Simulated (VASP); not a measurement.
# Ta2O5 (P1) in VASP: single point with PBEsol

Aim: the single point of Ta2O5 with PBEsol.

Everything below comes from runs of VASP 6.6.1. Logs are shortened: lines on timing, memory, paths and dates and some standing lists are left out, and cuts for length are marked.

## 1. The cell of the first run

The typed cell holds 14 atoms: a = 3.670 Å, b = 3.859 Å, c = 13.057 Å, α = 97.07°, β = 83.27°, γ = 90.00°.

## 2. Single point, PBEsol (the part above a cut slid along it)

INCAR reads:

```
SYSTEM = Ta2O5
  PREC = Accurate
  ENCUT = 520
  EDIFF = 1E-7
  ISMEAR = 0
  SIGMA = 0.03
  LREAL = .False.
  LASPH = .True.
  NELM = 100
  ALGO = Fast
  ISIF = 2
  LWAVE = .False.
  LCHARG = .False.
  GGA = PS
  NBANDS = 65
```

KPOINTS reads:

```
regular mesh
0
Gamma
  9 9 3
  0 0 0
```

POSCAR reads:

```
Ta2O5
1.0
   -3.6699850995      0.0000000000      0.0000000000
    0.0000000000     -3.8590866788      0.0000000000
   -1.5292827910      1.6080814191     12.8669648015
Ta O
4 10
Direct
    0.4292443400      0.0707556600      0.1698000000
    0.2208943400      0.2791056600      0.6698000000
   -0.3832806600      0.3832806600      0.9198000000
   -0.1749306600      0.1749306600      0.4198000000
    0.4292443400      0.5707556600      0.1698000000
    0.2208943400      0.7791056600      0.6698000000
   -0.1081024052      0.1081024052      0.2594250185
   -0.3164524052      0.3164524052      0.7594250185
   -0.3832806600      0.8832806600      0.9198000000
   -0.1749306600      0.6749306600      0.4198000000
    0.1167193400      0.3832806600      0.9198000000
    0.3250693400      0.1749306600      0.4198000000
   -0.0334089148      0.0334089148      0.0801749815
   -0.2417589148      0.2417589148      0.5801749815
```

Potentials or basis: VASP PAW PBE potentials, release 64 (Ta_pv, O).

On the command line:

```
$ cat potpaw_PBE.64/Ta_pv/POTCAR potpaw_PBE.64/O/POTCAR > POTCAR
$ mpirun -np 1 vasp_std > vasp.out
```

OUTCAR:

```text
SYSTEM = Ta2O5
   PREC = Accurate
   ENCUT = 520
   EDIFF = 1E-7
   ISMEAR = 0
   LREAL = .False.
   LASPH = .True.
   NELM = 100
   ISIF = 2
   GGA = PS

 ion  position               nearest neighbor table
   1  0.429  0.071  0.170-   5 1.93   5 1.93   7 2.17  13 2.17   7 2.17  13 2.17
   2  0.221  0.279  0.670-   6 1.93   6 1.93   8 2.17  14 2.17   8 2.17  14 2.17
   3  0.617  0.383  0.920-  11 1.83  11 1.83   9 1.93   9 1.93   8 2.06
   4  0.825  0.175  0.420-  12 1.83  12 1.83  10 1.93  10 1.93  14 2.06   7 2.06
   5  0.429  0.571  0.170-   1 1.93   1 1.93
   6  0.221  0.779  0.670-   2 1.93   2 1.93
   7  0.892  0.108  0.259-   4 2.06   1 2.17   1 2.17
   8  0.684  0.316  0.759-   3 2.06   2 2.17   2 2.17
   9  0.617  0.883  0.920-   3 1.93   3 1.93
  10  0.825  0.675  0.420-   4 1.93   4 1.93
  11  0.117  0.383  0.920-   3 1.83   3 1.83
  12  0.325  0.175  0.420-   4 1.83   4 1.83
  13  0.967  0.033  0.080-   1 2.17   1 2.17
  14  0.758  0.242  0.580-   4 2.06   2 2.17   2 2.17

  LATTYP: Found a triclinic cell.
 ALAT       =     3.6699850995
 B/A-ratio  =     1.4511057966
 C/A-ratio  =     3.5810980376
 COS(alpha) =     0.0235832259
 COS(beta)  =     0.1628830023
 COS(gamma) =     0.6891296295

  Lattice vectors:

 A1 = (  -3.6699850995,   0.0000000000,   0.0000000000)
 A2 = (  -3.6699850995,   3.8590866788,   0.0000000000)
 A3 = (  -2.1407023085,  -1.6080814191, -12.8669648015)

Analysis of symmetry for initial positions (statically):
=====================================================================
 Subroutine PRICEL returns:
 Original cell was already a primitive cell.

 Routine SETGRP: Setting up the symmetry group for a
 triclinic supercell.

 Subroutine GETGRP returns: Found  1 space group operations
 (whereof  1 operations were pure point group operations)
 out of a pool of  2 trial point group operations.

The static configuration has the point symmetry C_1 .

Analysis of symmetry for dynamics (positions and initial velocities):
=====================================================================
 Subroutine PRICEL returns:
 Original cell was already a primitive cell.

 Routine SETGRP: Setting up the symmetry group for a
 triclinic supercell.

 Subroutine GETGRP returns: Found  1 space group operations
 (whereof  1 operations were pure point group operations)
 out of a pool of  2 trial point group operations.

The dynamic configuration has the point symmetry C_1 .

 Subroutine INISYM returns: Found  1 space group operations
 (whereof  1 operations are pure point group operations),
 and found     1 'primitive' translations

----------------------------------------------------------------------------------------

                                     Primitive cell

  volume of cell :     182.2321

  direct lattice vectors                    reciprocal lattice vectors
    -3.669985099  0.000000000  0.000000000    -0.272480670  0.000000000 -0.032385260
     0.000000000 -3.859086679  0.000000000     0.000000000 -0.259128670  0.032385260
    -1.529282791  1.608081419 12.866964801     0.000000000  0.000000000  0.077718406

  length of vectors
     3.669985099  3.859086679 13.056929766     0.274398471  0.261144544  0.077718406

  position of ions in fractional coordinates (direct lattice)
     0.429244340  0.070755660  0.169800000
     0.220894340  0.279105660  0.669800000
     0.616719340  0.383280660  0.919800000
     0.825069340  0.174930660  0.419800000
     0.429244340  0.570755660  0.169800000
     0.220894340  0.779105660  0.669800000
     0.891897595  0.108102405  0.259425018
     0.683547595  0.316452405  0.759425018
     0.616719340  0.883280660  0.919800000
     0.825069340  0.674930660  0.419800000
     0.116719340  0.383280660  0.919800000
     0.325069340  0.174930660  0.419800000
     0.966591085  0.033408915  0.080174982
     0.758241085  0.241758915  0.580174982

  ion indices of the primitive-cell ions
   primitive index   ion index
                 1           1
                 2           2
                 3           3
                 4           4
                 5           5
                 6           6
                 7           7
                 8           8
                 9           9
                10          10
                11          11
                12          12
                13          13
                14          14

----------------------------------------------------------------------------------------

 KPOINTS: regular mesh

Automatic generation of k-mesh.
 Grid dimensions read from file:
 generate k-points for:    9    9    3

 Generating k-lattice:

  Cartesian coordinates                     Fractional coordinates (reciprocal lattice)
    -0.030275630  0.000000000 -0.003598362     0.111111111  0.000000000  0.000000000
     0.000000000 -0.028792074  0.003598362     0.000000000  0.111111111 -0.000000000
     0.000000000  0.000000000  0.025906135     0.000000000  0.000000000  0.333333333

  Length of vectors
     0.030488719  0.029016060  0.025906135

  Shift w.r.t. Gamma in fractional coordinates (k-lattice)
     0.000000000  0.000000000  0.000000000

 Subroutine IBZKPT returns following result:
 ===========================================

 Found    122 irreducible k-points:

 Following reciprocal coordinates:
            Coordinates               Weight
  0.000000  0.000000  0.000000      1.000000
  0.111111  0.000000 -0.000000      2.000000
  0.222222  0.000000 -0.000000      2.000000
  0.333333  0.000000  0.000000      2.000000
  0.444444  0.000000 -0.000000      2.000000
  0.000000  0.111111  0.000000      2.000000
[... 16 lines left out ...]
 -0.111111  0.222222  0.000000      2.000000
  0.000000  0.333333  0.000000      2.000000
 [... further k-points ...]
   k-points           NKPTS =    122   k-points in BZ     NKDIM =    122   number of bands    NBANDS=     65
   number of dos      NEDOS =    301   number of ions     NIONS =     14
   total plane-waves  NPLWV =  82320
   dimension x,y,z NGX =    28 NGY =   30 NGZ =   98
   dimension x,y,z NGXF=    56 NGYF=   60 NGZF=  196
   ions per type =               4  10
   NGX,Y,Z   is equivalent  to a cutoff of  12.68, 12.92, 12.48 a.u.
   NGXF,Y,Z  is equivalent  to a cutoff of  25.37, 25.85, 24.96 a.u.
 SYSTEM =  Ta2O5
   PREC   = accura    normal or accurate (medium, high low for compatibility)
   ISTART =      0    job   : 0-new  1-cont  2-samecut
   ICHARG =      2    charge: 1-file 2-atom 10-const
   ISPIN  =      1    spin polarized calculation?
   LNONCOLLINEAR =      F non collinear calculations
   LSORBIT =      F    spin-orbit coupling
   LASPH  =      T    aspherical Exc in radial PAW
   ENCUT  =  520.0 eV  38.22 Ry    6.18 a.u.   6.82  7.18 24.28*2*pi/ulx,y,z
   NELM   =    100;   NELMIN=  2; NELMDL= -5     # of ELM steps
   EDIFF  = 0.1E-06   stopping-criterion for ELM
   LREAL  =      F    real-space projection
   EDIFFG = 0.1E-05   stopping-criterion for IOM
   NSW    =      0    number of steps for IOM
   IBRION =     -1    ionic relax: 0-MD 1-quasi-New 2-CG
   NFREE  =      0    steps in history (QN), initial steepest desc. (CG)
   ISIF   =      2    stress and relaxation
   ISYM   =      2    0-nonsym 1-usesym 2-fastsym
   POTIM  = 0.5000    time-step for ionic-motion
   TEBEG  =    0.0;   TEEND  =   0.0 temperature during run
   PSTRESS=    0.0 pullay stress
   NELECT =     104.0000    total number of electrons
   NUPDOWN=      -1.0000    fix difference up-down
   EMIN   =  10.00;   EMAX   =-10.00  energy-range for DOS
   EFERMI =   0.00;   METHOD = LEGACY
   ISMEAR =     0;   SIGMA  =   0.03  broadening in eV -4-tet -1-fermi 0-gaus
   EFERMI_NEDOS =   21; number of points for ismear=-14 and -15
   IALGO  =     68    algorithm
   IMIX   =      4    mixing-type and parameters
     AMIX     =   0.40;   BMIX     =  1.00
     AMIX_MAG =   1.60;   BMIX_MAG =  1.00
  volume/ion in A,a.u.               =      13.02        87.84
  Fermi-wavevector in a.u.,A,eV,Ry     =   1.357931  2.566117 25.088816  1.843976
  Thomas-Fermi vector in A             =   2.484807
   LORBIT       =      0    0 simple, 1 ext, 2 COOP (PROOUT), +10 PAW based schemes
   GGA     = PS    functional components
   LHFCALC =     F    Hartree Fock is set to
   AEXX    =    0.0000 exact exchange contribution
   IVDW    =     0    specifies the selected vdW correction
   LEPSILON=     F    determine dielectric tensor
   LRPA    =     F    only Hartree local field effects (RPA)
 non-spin polarized calculation
 RMM-DIIS sequential band-by-band and
 Gauss-broadening in eV      SIGMA  =   0.03
  energy-cutoff  :      520.00
  volume of cell :      182.23
 maximum number of plane-waves:      4933
   NGX = 13   NGY = 15   NGZ = 49

 number of electron     104.0000001 magnetization

 Free energy of the ion-electron system (eV)
  ---------------------------------------------------
  ext. energy  EPLUGINS =         0.00000000
  ---------------------------------------------------
  free energy    TOTEN  =      -135.69375844 eV

  energy without entropy =     -135.69262254  energy(sigma->0) =     -135.69319049

 E-fermi :   2.3876     XC(G=0): -10.7172

 val. band max:        2.3820079138   @ k =  -0.4444   0.0000   0.3333
 cond. band min:       2.6198697097   @ k =   0.3333   0.0000   0.0000
 fundamental gap:      0.2378617959
 Fermi energy:         2.3875809546

 k-point     1 :       0.0000    0.0000    0.0000
  band No.  band energies     occupation
      1     -34.6013      2.00000
      2     -34.3225      2.00000
      3     -34.2433      2.00000
      4     -33.3260      2.00000
      5     -33.1607      2.00000
      6     -33.1257      2.00000
[... 1597 lines left out ...]
     63       6.4387      0.00000
     64       7.1917      0.00000

 [... further k-points ...]

 [bands above 64 left out]

------------------------ aborting loop because EDIFF is reached ----------------------------------------

  FORCE on cell =-STRESS in cart. coord.  units (eV):
  Direction    XX          YY          ZZ          XY          YZ          ZX
  --------------------------------------------------------------------------------------
  -------------------------------------------------------------------------------------
  Total       -2.9507364      2.6442776     -1.8399108      0.6280684      0.2748382      0.4205352
  in kB      -25.9427520     23.2483796    -16.1764199      5.5219514      2.4163657      3.6973278
  external PRESSURE =      -6.2902641 kB  Pullay stress =       0.0000000 kB

 VOLUME and BASIS-vectors are now :
 -----------------------------------------------------------------------------
  energy-cutoff  :      520.00
  volume of cell :      182.23
      direct lattice vectors                 reciprocal lattice vectors
    -3.669985099  0.000000000  0.000000000    -0.272480670  0.000000000 -0.032385260
     0.000000000 -3.859086679  0.000000000     0.000000000 -0.259128670  0.032385260
    -1.529282791  1.608081419 12.866964801     0.000000000  0.000000000  0.077718406

 POSITION                                       TOTAL-FORCE (eV/Angst)
 -----------------------------------------------------------------------------------
     -1.83499      0.00000      2.18481         0.035809      0.117969     -1.429609
     -1.83499      0.00000      8.61829        -0.005764     -0.010704     -1.030944
     -3.66999      0.00000     11.83503        -0.213783     -0.013090     -1.765197
     -3.66999      0.00000      5.40155         0.001719     -0.001351     -1.393883
     -1.83499     -1.92954      2.18481        -0.010900      0.071566     -0.385588
     -1.83499     -1.92954      8.61829         0.000193      0.004365      0.169639
     -3.66999      0.00000      3.33801        -0.001146      0.008627      1.634526
     -3.66999      0.00000      9.77149        -0.030384      0.033441      1.645047
     -3.66999     -1.92954     11.83503         0.366382      0.200606      0.254055
     -3.66999     -1.92954      5.40155         0.000598      0.002175      0.258502
     -1.83499      0.00000     11.83503        -0.236887     -0.255561     -0.417542
     -1.83499      0.00000      5.40155        -0.001362     -0.000170      0.328288
     -3.66999     -0.00000      1.03161         0.103947     -0.158873      1.129752
     -3.66999     -0.00000      7.46509        -0.008422      0.000999      1.002955
 -----------------------------------------------------------------------------------
    total drift:                                0.001054     -0.000278      0.000893

  FREE ENERGIE OF THE ION-ELECTRON SYSTEM (eV)
  ---------------------------------------------------
  free  energy   TOTEN  =      -135.6937584433 eV

  energy  without entropy=     -135.6926225355  energy(sigma->0) =     -135.69319049
```

Run time: 60 min. Hardware: 1 thread of Oxide Virtual Turin-like, shared host; peak memory 0.95 GiB.

What came out:

| Quantity | Value |
| --- | --- |
| Free energy | -135.6938 eV |
| Pressure | -0.6 GPa |
| Largest force | 1.778 eV/Å |
| Band gap on the k mesh | zero (filled and empty bands touch) |

Forces on the atoms (eV/Å):
```
Ta   0.036  0.118 -1.430
Ta  -0.006 -0.011 -1.031
Ta  -0.214 -0.013 -1.765
Ta   0.002 -0.001 -1.394
O   -0.011  0.072 -0.386
O    0.000  0.004  0.170
O   -0.001  0.009  1.635
O   -0.030  0.033  1.645
O    0.366  0.201  0.254
O    0.001  0.002  0.259
O   -0.237 -0.256 -0.418
O   -0.001  0.000  0.328
O    0.104 -0.159  1.130
O   -0.008  0.001  1.003
```

Caveat: the cell differs from its parent crystal (the part above a cut slid along it); the PAW data sets were made with another functional, which shifts forces and pressure a little; spin-orbit coupling is left out, which moves the levels of the heavy elements.

The gap in the log of VASP goes by the Fermi energy; the results here count the filled bands.